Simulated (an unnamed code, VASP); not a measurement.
# Cross-check of H13C10 (amorphous poly(phenylene vinylene) with methane at 250 K) between VASP and the unnamed code

One calculation is typed for both programs; each brings its own data sets. How far apart do they land? Of the first pair: The structure shown is the start of the unnamed-code relaxation below; VASP solves that cell, so the two are compared at the walk's first step.

Method: plane waves, with VASP 6.6.1 beside it; LDA, in the unnamed code.

## 1. The starting structure

The cell holds 138 atoms: 60 C and 78 H. Cell: a = 10.126 Å, b = 10.494 Å, c = 11.436 Å, α = 91.3°, β = 93.0°, γ = 86.2°. As first built, before any earlier steps moved the atoms or strained the cell (in the runner's words): 3 poly(phenylene vinylene) chains of 2 units, 6 methane placed at random, at 0.92 g/cm^3; overlaps pushed apart, then 20 ps at 800 K with MMFF94 bonds, angles, torsions, charges and radii (Halgren, J. Comput. Chem. 17, 490 (1996)) in harmonic and 12-6 forms; charges of ions scaled by 0.8. Snapshot after 30 ps at 250 K and fixed volume.

## 2. The unnamed code: relaxation, LDA

The unnamed code runs on its default PAW (the set named soft_2) files.

The two programs are compared at the cell with which this relaxation starts, whose forces are those of its first step.

File input.yaml:

```yaml
crystal:
  lattice:
    - [10.1163, 0.33608, -0.27892]
    - [0.3398, 10.48834, -0.11705]
    - [-0.28009, -0.11984, 11.432]
  atoms:
    - { symbol: C, position: [0.95067, 0.46452, 0.91772] }
    - { symbol: C, position: [0.96804, 0.4236, 0.04098] }
    - { symbol: C, position: [0.00182, 0.50803, 0.13214] }
    - { symbol: C, position: [0.02567, 0.46724, 0.2458] }
    - { symbol: C, position: [0.01583, 0.3389, 0.27293] }
    - { symbol: C, position: [0.9762, 0.25548, 0.18199] }
    - { symbol: C, position: [0.954, 0.29655, 0.06892] }
    - { symbol: C, position: [0.0453, 0.28808, 0.38771] }
    - { symbol: C, position: [0.11681, 0.34282, 0.47572] }
    - { symbol: C, position: [0.14234, 0.2912, 0.59086] }
    - { symbol: C, position: [0.24047, 0.34145, 0.66706] }
    - { symbol: C, position: [0.26375, 0.29764, 0.77932] }
    - { symbol: C, position: [0.18927, 0.20106, 0.82115] }
    - { symbol: C, position: [0.09253, 0.14975, 0.74447] }
    - { symbol: C, position: [0.06902, 0.19368, 0.6325] }
    - { symbol: C, position: [0.20434, 0.15364, 0.93906] }
    - { symbol: C, position: [0.28083, 0.19836, 0.02814] }
    - { symbol: C, position: [0.27845, 0.15257, 0.14873] }
    - { symbol: H, position: [0.02541, 0.41438, 0.86385] }
    - { symbol: H, position: [0.85266, 0.44094, 0.87824] }
    - { symbol: H, position: [0.96096, 0.56807, 0.90977] }
    - { symbol: H, position: [0.01016, 0.60952, 0.11353] }
    - { symbol: H, position: [0.05173, 0.5373, 0.31499] }
    - { symbol: H, position: [0.96757, 0.15442, 0.20212] }
    - { symbol: H, position: [0.9272, 0.22837, 0.99846] }
    - { symbol: H, position: [0.00901, 0.1924, 0.40049] }
    - { symbol: H, position: [0.16102, 0.43449, 0.46075] }
    - { symbol: H, position: [0.2995, 0.41832, 0.6368] }
    - { symbol: H, position: [0.341, 0.34048, 0.83634] }
    - { symbol: H, position: [0.03247, 0.07436, 0.77576] }
[... 102 atom lines left out ...]
    - { symbol: H, position: [0.18856, 0.5812, 0.86205] }
    - { symbol: C, position: [0.37724, 0.43283, 0.31419] }
    - { symbol: H, position: [0.44197, 0.38894, 0.24869] }
    - { symbol: H, position: [0.36453, 0.36538, 0.38455] }
    - { symbol: H, position: [0.27979, 0.45695, 0.27126] }
    - { symbol: H, position: [0.42174, 0.51973, 0.35087] }
kpoints:
  mp_grid: { grid: [1, 1, 1] }
hamiltonian:
  xc: lda
scf:
  occupations: { method: gaussian, width: 0.05 }
output:
  forces: true
  eigenvalues: true
  stress: true
relax:
  f_tol: 0.05
  max_steps: 70
```

Command:

```console
$ dft run input.yaml --threads 4 --pin off --max-ram 8192MiB --backend cpu --events-out ev --progress --plain --runs-dir out
```

Numbers of over 12 decimals in the logs are rounded to 6 here.

The log of the run:

```text
Warning: output.stress: scf.convergence.dr2_threshold = 1e-7 eV (the SCF's general default) is looser than the 1.08e-8 eV advised for a printed stress (1e-10 eV for each atom of the cell: 138, of which 108 are counted). What an SCF threshold leaves in a stress goes as its square root, and in the free energy as the threshold itself, and one threshold admits the most on a small cell: [figures from the program's tests c [...]
Engine: dft, x86_64-unknown-linux-gnu
Pseudopotentials: kind: paw
Pseudopotential: C, paw, valence charge 4, recommended cutoff 420 eV (normal), C.paw
Pseudopotential: H, paw, valence charge 1, recommended cutoff 420 eV (normal), H.paw
Functional definition: SPW92
  exchange = slater_x
  correlation = pw_c
Crystal: 138 atoms, lattice volume = 1210.727 Å³
Basis set: ecut = 420 eV, 23669 PW (Γ)
Bands: 297, of which v1, the nominal top of the filled ones, is band 159 counted from 1 (158 counted from 0)
Symmetry: 1 space group operations
Space group: P1 (ITA 1), of the structure as read, at distance tolerance 1.1e-4 Å
k-points: 1
Non-local potential: C, projectors of the file, l = 0: 2, l = 1: 2, l = 2: 1
Non-local potential: H, projectors of the file, l = 0: 2, l = 1: 1
PAW form: soft (Blöchl's): semilocal exchange-correlation on the pseudo side does not see the compensation charge
PAW frozen core: C, regenerated for the run's functional, and the local potential with it (the file was generated under x = pbe(κ = 0.804, μ = 0.219515), c = pbe(β = 0.066725))
PAW one-centre angular grid: C, 110 points (default); XC on 64 Gauss nodes
PAW one-centre angular grid: H, 110 points (default); XC on 64 Gauss nodes
Initial density: superposition of atomic densities (neutral atoms: chi_scale 0, normalization atom), corrected by the library's trained network
Initial wavefunctions: pseudopotential atomic-orbital guess
Functional: x = slater, c = lda
SCF iter   1: F=—  HF=-15799.864537 eV  |F-HF|=—  |Δ(HF+E_count)|=         —  Δρ=9.07e-3  dr2=7.30e-1  ethr=1.77e-3  ⟨swp⟩=6.0  Hψ=1375  notcnv=0  defer=51
preconditioner: auto → Resta (q_TF=auto, 2.183 Å⁻¹)  ε∞=2.6  [insulator: Δε(μ)=2.235 eV  Ē_g=15.087 eV  σ=0.050 eV  W_gap=1.00  n_scr=214 (ndim 8)  ℏωp=19.0 eV  f_vac=0.105  D(μ)=0.00/eV (n_scr^D=0)  ε∞_Penn≈2.6]
SCF iter   2: F=—  HF=-15799.657108 eV  |F-HF|=—  |Δ(HF+E_count)|=   2.07e-1  Δρ=4.14e-3  dr2=1.38e-1  ethr=2.29e-4  ⟨swp⟩=3.0  Hψ=475  notcnv=0  defer=132
SCF iter   3: F=—  HF=-15799.614069 eV  |F-HF|=—  |Δ(HF+E_count)|=   4.30e-2  Δρ=1.03e-3  dr2=1.76e-2  ethr=4.34e-5  ⟨swp⟩=2.0  Hψ=272  notcnv=0  defer=132
SCF iter   4: F=—  HF=-15799.611705 eV  |F-HF|=—  |Δ(HF+E_count)|=   2.36e-3  Δρ=3.10e-4  dr2=1.54e-3  ethr=5.53e-6  ⟨swp⟩=2.0  Hψ=316  notcnv=0  defer=132
SCF iter   5: F=—  HF=-15799.611699 eV  |F-HF|=—  |Δ(HF+E_count)|=   6.55e-6  Δρ=1.26e-4  dr2=2.34e-4  ethr=4.85e-7  ⟨swp⟩=2.0  Hψ=418  notcnv=0  defer=134
SCF iter   6: F=-15799.611712 eV  HF=-15799.611719 eV  |F-HF|=7.03e-6  |Δ(HF+E_count)|=   2.00e-5  Δρ=4.60e-5  dr2=3.45e-5  ethr=1.97e-8  ⟨swp⟩=14.0  Hψ=2112  notcnv=0
SCF 1 converged in 6 iterations: F = -15799.611712 eV  dr2 = 3.45e-5
  greatest PAW one-centre occupation: 0.677 electrons in one spin orbital (limit 2), on the C atom at site 85 (counted from 0), in its partial waves of l = 0
relax step   1: F+E_penalty+E_count = -15799.61171179 eV  Δ(F+E_penalty+E_count) = +0.000e0 eV  max|allowed force component| = 4.180e-1 eV/Å  Δτ_max = 0.0000 Å  (6 SCF iters, dr2 threshold 6.25e-5 eV, accepted)
Initial density: handed on by an earlier stage of this run
Initial wavefunctions: those handed on with the density
iter 1 solved again at ethr=1.13e-4 eV; its pass at ethr=3.10e-3 eV (dr2=3.60e-1 eV) is discarded
SCF iter   1: F=—  HF=-15799.837711 eV  |F-HF|=—  |Δ(HF+E_count)|=         —  Δρ=7.64e-3  dr2=3.66e-1  ethr=1.13e-4  ⟨swp⟩=1.0  Hψ=961  notcnv=0  defer=134
[...]
- { symbol: H, position: [0.989899, 0.153760, 0.573786] }
    - { symbol: H, position: [0.138953, 0.076890, 0.956223] }
    - { symbol: H, position: [0.339811, 0.279628, 0.011324] }
    - { symbol: H, position: [0.374463, 0.130150, 0.187202] }
    - { symbol: H, position: [0.233131, 0.234279, 0.204301] }
    - { symbol: H, position: [0.212779, 0.074477, 0.153870] }
    - { symbol: C, position: [0.562075, 0.886646, 0.00465351] }
    - { symbol: C, position: [0.581410, 0.827465, 0.121262] }
    - { symbol: C, position: [0.684412, 0.735850, 0.146760] }
    - { symbol: C, position: [0.694520, 0.673265, 0.252149] }
    - { symbol: C, position: [0.604544, 0.703739, 0.338727] }
    - { symbol: C, position: [0.503501, 0.797803, 0.314167] }
    - { symbol: C, position: [0.491615, 0.857126, 0.207445] }
    - { symbol: C, position: [0.613956, 0.636928, 0.448045] }
    - { symbol: C, position: [0.568412, 0.682811, 0.550109] }
    - { symbol: C, position: [0.573336, 0.609484, 0.655551] }
    - { symbol: C, position: [0.593407, 0.668147, 0.765324] }
    - { symbol: C, position: [0.606305, 0.596759, 0.865496] }
    - { symbol: C, position: [0.597059, 0.464631, 0.861774] }
    - { symbol: C, position: [0.571695, 0.406949, 0.752229] }
    - { symbol: C, position: [0.560943, 0.477290, 0.651680] }
    - { symbol: C, position: [0.615116, 0.395607, 0.970136] }
    - { symbol: C, position: [0.603204, 0.271100, 0.986323] }
    - { symbol: C, position: [0.626424, 0.209803, 0.100919] }
    - { symbol: H, position: [0.510767, 0.982568, 0.00960349] }
    - { symbol: H, position: [0.656345, 0.893858, 0.961891] }
    - { symbol: H, position: [0.499336, 0.829023, 0.944607] }
    - { symbol: H, position: [0.759331, 0.713172, 0.082174] }
    - { symbol: H, position: [0.775798, 0.600367, 0.268978] }
    - { symbol: H, position: [0.430199, 0.822040, 0.379726] }
    - { symbol: H, position: [0.408021, 0.926882, 0.188743] }
    - { symbol: H, position: [0.665389, 0.541312, 0.446574] }
    - { symbol: H, position: [0.531233, 0.783628, 0.557014] }
    - { symbol: H, position: [0.603034, 0.771498, 0.770676] }
    - { symbol: H, position: [0.624035, 0.643453, 0.951052] }
    - { symbol: H, position: [0.558917, 0.304123, 0.746032] }
    - { symbol: H, position: [0.540894, 0.430071, 0.566740] }
    - { symbol: H, position: [0.642811, 0.454363, 0.047421] }
    - { symbol: H, position: [0.574690, 0.209240, 0.911447] }
    - { symbol: H, position: [0.540252, 0.158611, 0.124937] }
    - { symbol: H, position: [0.710307, 0.136401, 0.100392] }
    - { symbol: H, position: [0.649968, 0.279603, 0.171088] }
    - { symbol: C, position: [0.177121, 0.773674, 0.511679] }
    - { symbol: C, position: [0.113648, 0.812842, 0.397036] }
    - { symbol: C, position: [5.15879302887233e-5, 0.895052, 0.389915] }
    - { symbol: C, position: [0.942257, 0.931802, 0.282717] }
    - { symbol: C, position: [0.996693, 0.888931, 0.178026] }
    - { symbol: C, position: [0.112372, 0.808381, 0.185592] }
[...]
- { symbol: C, position: [0.550966, 0.083256, 0.527409] }
    - { symbol: C, position: [0.466071, 0.104080, 0.420434] }
[...]
- { symbol: C, position: [0.917660, 0.546662, 0.603170] }
[...]
- { symbol: C, position: [0.353391, 0.591934, 0.065972] }
[...]
- { symbol: C, position: [0.382400, 0.947577, 0.735336] }
[...]
- { symbol: C, position: [0.723183, 0.307288, 0.402246] }
[...]
- { symbol: C, position: [0.221081, 0.641804, 0.793148] }
    - { symbol: H, position: [0.207018, 0.744004, 0.816316] }
    - { symbol: H, position: [0.326764, 0.617628, 0.779639] }
    - { symbol: H, position: [0.161838, 0.621549, 0.712406] }
    - { symbol: H, position: [0.189605, 0.583614, 0.864049] }
    - { symbol: C, position: [0.377190, 0.438770, 0.314917] }
    - { symbol: H, position: [0.441305, 0.388294, 0.251565] }
    - { symbol: H, position: [0.364085, 0.376864, 0.389326] }
    - { symbol: H, position: [0.279621, 0.463190, 0.271160] }
    - { symbol: H, position: [0.422836, 0.526307, 0.346377] }
```

Run time: 21 s. Hardware: 4 threads of AMD EPYC 9R45 (Zen 5), shared host; peak memory 1.3 GiB.

The column dr2 measures how far the density is from self-consistency, as an energy; F and HF (Harris–Foulkes) agree once it is small.

## 3. VASP: single point, LDA, start cell, pair 1

The same cell, functional (in two slightly different forms), mesh and smearing now go to VASP, with its own data sets.

Lines of VASP's logs that name or quote its potential files are left out.

File INCAR:

```
SYSTEM = H13C10
PREC = Accurate
ENCUT = 520
EDIFF = 1E-06
NELM = 120
ISMEAR = 0
SIGMA = 0.05
LREAL = Auto
ALGO = Normal
GGA = CA
NBANDS = 255
LORBIT = 11
LWAVE = .FALSE.
LCHARG = .FALSE.
ISIF = 2
LASPH = .TRUE.
GGA_COMPAT = .FALSE.
EFERMI = MIDGAP
```

File POSCAR:

```
H13C10
1.0
   10.1163000000      0.3360800000     -0.2789200000
    0.3398000000     10.4883400000     -0.1170500000
   -0.2800900000     -0.1198400000     11.4320000000
C H
60 78
Direct
    0.9506734901      0.4645231553      0.9177164350
    0.9680355942      0.4236012256      0.0409803194
    0.0018171230      0.5080332501      0.1321441676
    0.0256693129      0.4672359356      0.2457968554
    0.0158346750      0.3388988846      0.2729342829
    0.9762029593      0.2554767622      0.1819879360
    0.9539985534      0.2965521346      0.0689206354
    0.0453035617      0.2880758127      0.3877060307
    0.1168067645      0.3428238995      0.4757179216
    0.1423390640      0.2911968033      0.5908577500
    0.2404745876      0.3414479196      0.6670608512
    0.2637468184      0.2976404135      0.7793214724
    0.1892664537      0.2010612109      0.8211532902
    0.0925271813      0.1497491763      0.7444660447
    0.0690216153      0.1936819198      0.6324984235
    0.2043449196      0.1536431114      0.9390640143
    0.2808316356      0.1983621709      0.0281357463
    0.2784530320      0.1525734067      0.1487338031
    0.5563037070      0.8867384738      0.0048160399
    0.5766335716      0.8278094644      0.1213461978
    0.6800820237      0.7386955449      0.1464619307
    0.6910872424      0.6763059820      0.2518999011
    0.6015511477      0.7043961030      0.3389113200
    0.5000793012      0.7960119431      0.3146741879
    0.4872905555      0.8550778351      0.2079077976
    0.6118102645      0.6377178946      0.4482584848
    0.5654431958      0.6814926798      0.5504095639
    0.5714904477      0.6080877002      0.6558499633
    0.5883257480      0.6677069669      0.7657059935
    0.6016304424      0.5969013164      0.8661541342
[... 102 atom lines left out ...]
    0.1558542972      0.6260980370      0.7126885633
    0.1885628778      0.5812011743      0.8620471969
    0.4419691169      0.3889429380      0.2486878759
    0.3645255881      0.3653842607      0.3845470351
    0.2797864974      0.4569528584      0.2712582559
    0.4217422670      0.5197304187      0.3508718333
```

File KPOINTS:

```
Automatic mesh
0
Gamma
1 1 1
0 0 0
```

PAW data sets: C and H (LDA family, release 64).

Command:

```console
$ export OMP_NUM_THREADS=3
$ mpirun -np 1 vasp_gam
```

The log of the run:

```text
[banner, memory and clock lines left out]
running    1 mpi-ranks, on    1 nodes
[...]
Offloading initialized ...    1 GPUs detected
[...]
LDA part: xc-table for (Slater(with rela. corr.)+CA(PZ))
 , standard interpolation
 POSCAR, INCAR and KPOINTS ok, starting setup
[...]
entering main loop
       N       E                     dE             d eps       ncg     rms          rms(c)
DAV:   1     0.182801398752E+04    0.18280E+04   -0.16284E+05   510   0.116E+03
DAV:   2    -0.743045551101E+03   -0.25711E+04   -0.24120E+04   645   0.266E+02
DAV:   3    -0.969912823597E+03   -0.22687E+03   -0.22450E+03   628   0.790E+01
DAV:   4    -0.975576779554E+03   -0.56640E+01   -0.56476E+01   652   0.144E+01
[...]
DAV:  15    -0.881232160105E+03    0.38055E-05   -0.21783E-05   612   0.121E-02    0.582E-03
DAV:  16    -0.881232158367E+03    0.17374E-05   -0.47533E-06   636   0.758E-03    0.390E-03
DAV:  17    -0.881232157708E+03    0.65949E-06   -0.20510E-06   516   0.530E-03
   1 F= -.88123216E+03 E0= -.88123216E+03  d E =0.000000E+00
```

From OUTCAR (step 3):

```text
  FREE ENERGIE OF THE ION-ELECTRON SYSTEM (eV)
  ---------------------------------------------------
  free  energy   TOTEN  =      -881.2321577077 eV

  energy  without entropy=     -881.2321577077  energy(sigma->0) =     -881.23215771
```

The run ends at a pressure of 0.49 GPa, with forces up to 0.54 eV/Å.

[end of part 1 of 2]

[Lines on the potential files, build, host, timing and source positions are cut from VASP's logs without a mark.]

[Logs are printed without paths, hosts, clocks, repeated set-up lines and the standing remarks that a program may print on its own settings, such as how far it seeks lower states.]

[Hosts, paths, dates, database ids (printed as entryN), source tags and the programs' standing remarks are cut or masked in the printed files.]

[VASP runs that did not converge can be left out without a line of their own.]

[The MMFF94 radii named for the starting cell were scaled by 0.96; in molecules described by MMFF94, hydrogen bound to N, O or S took a small fixed 12-6 site in their place.]
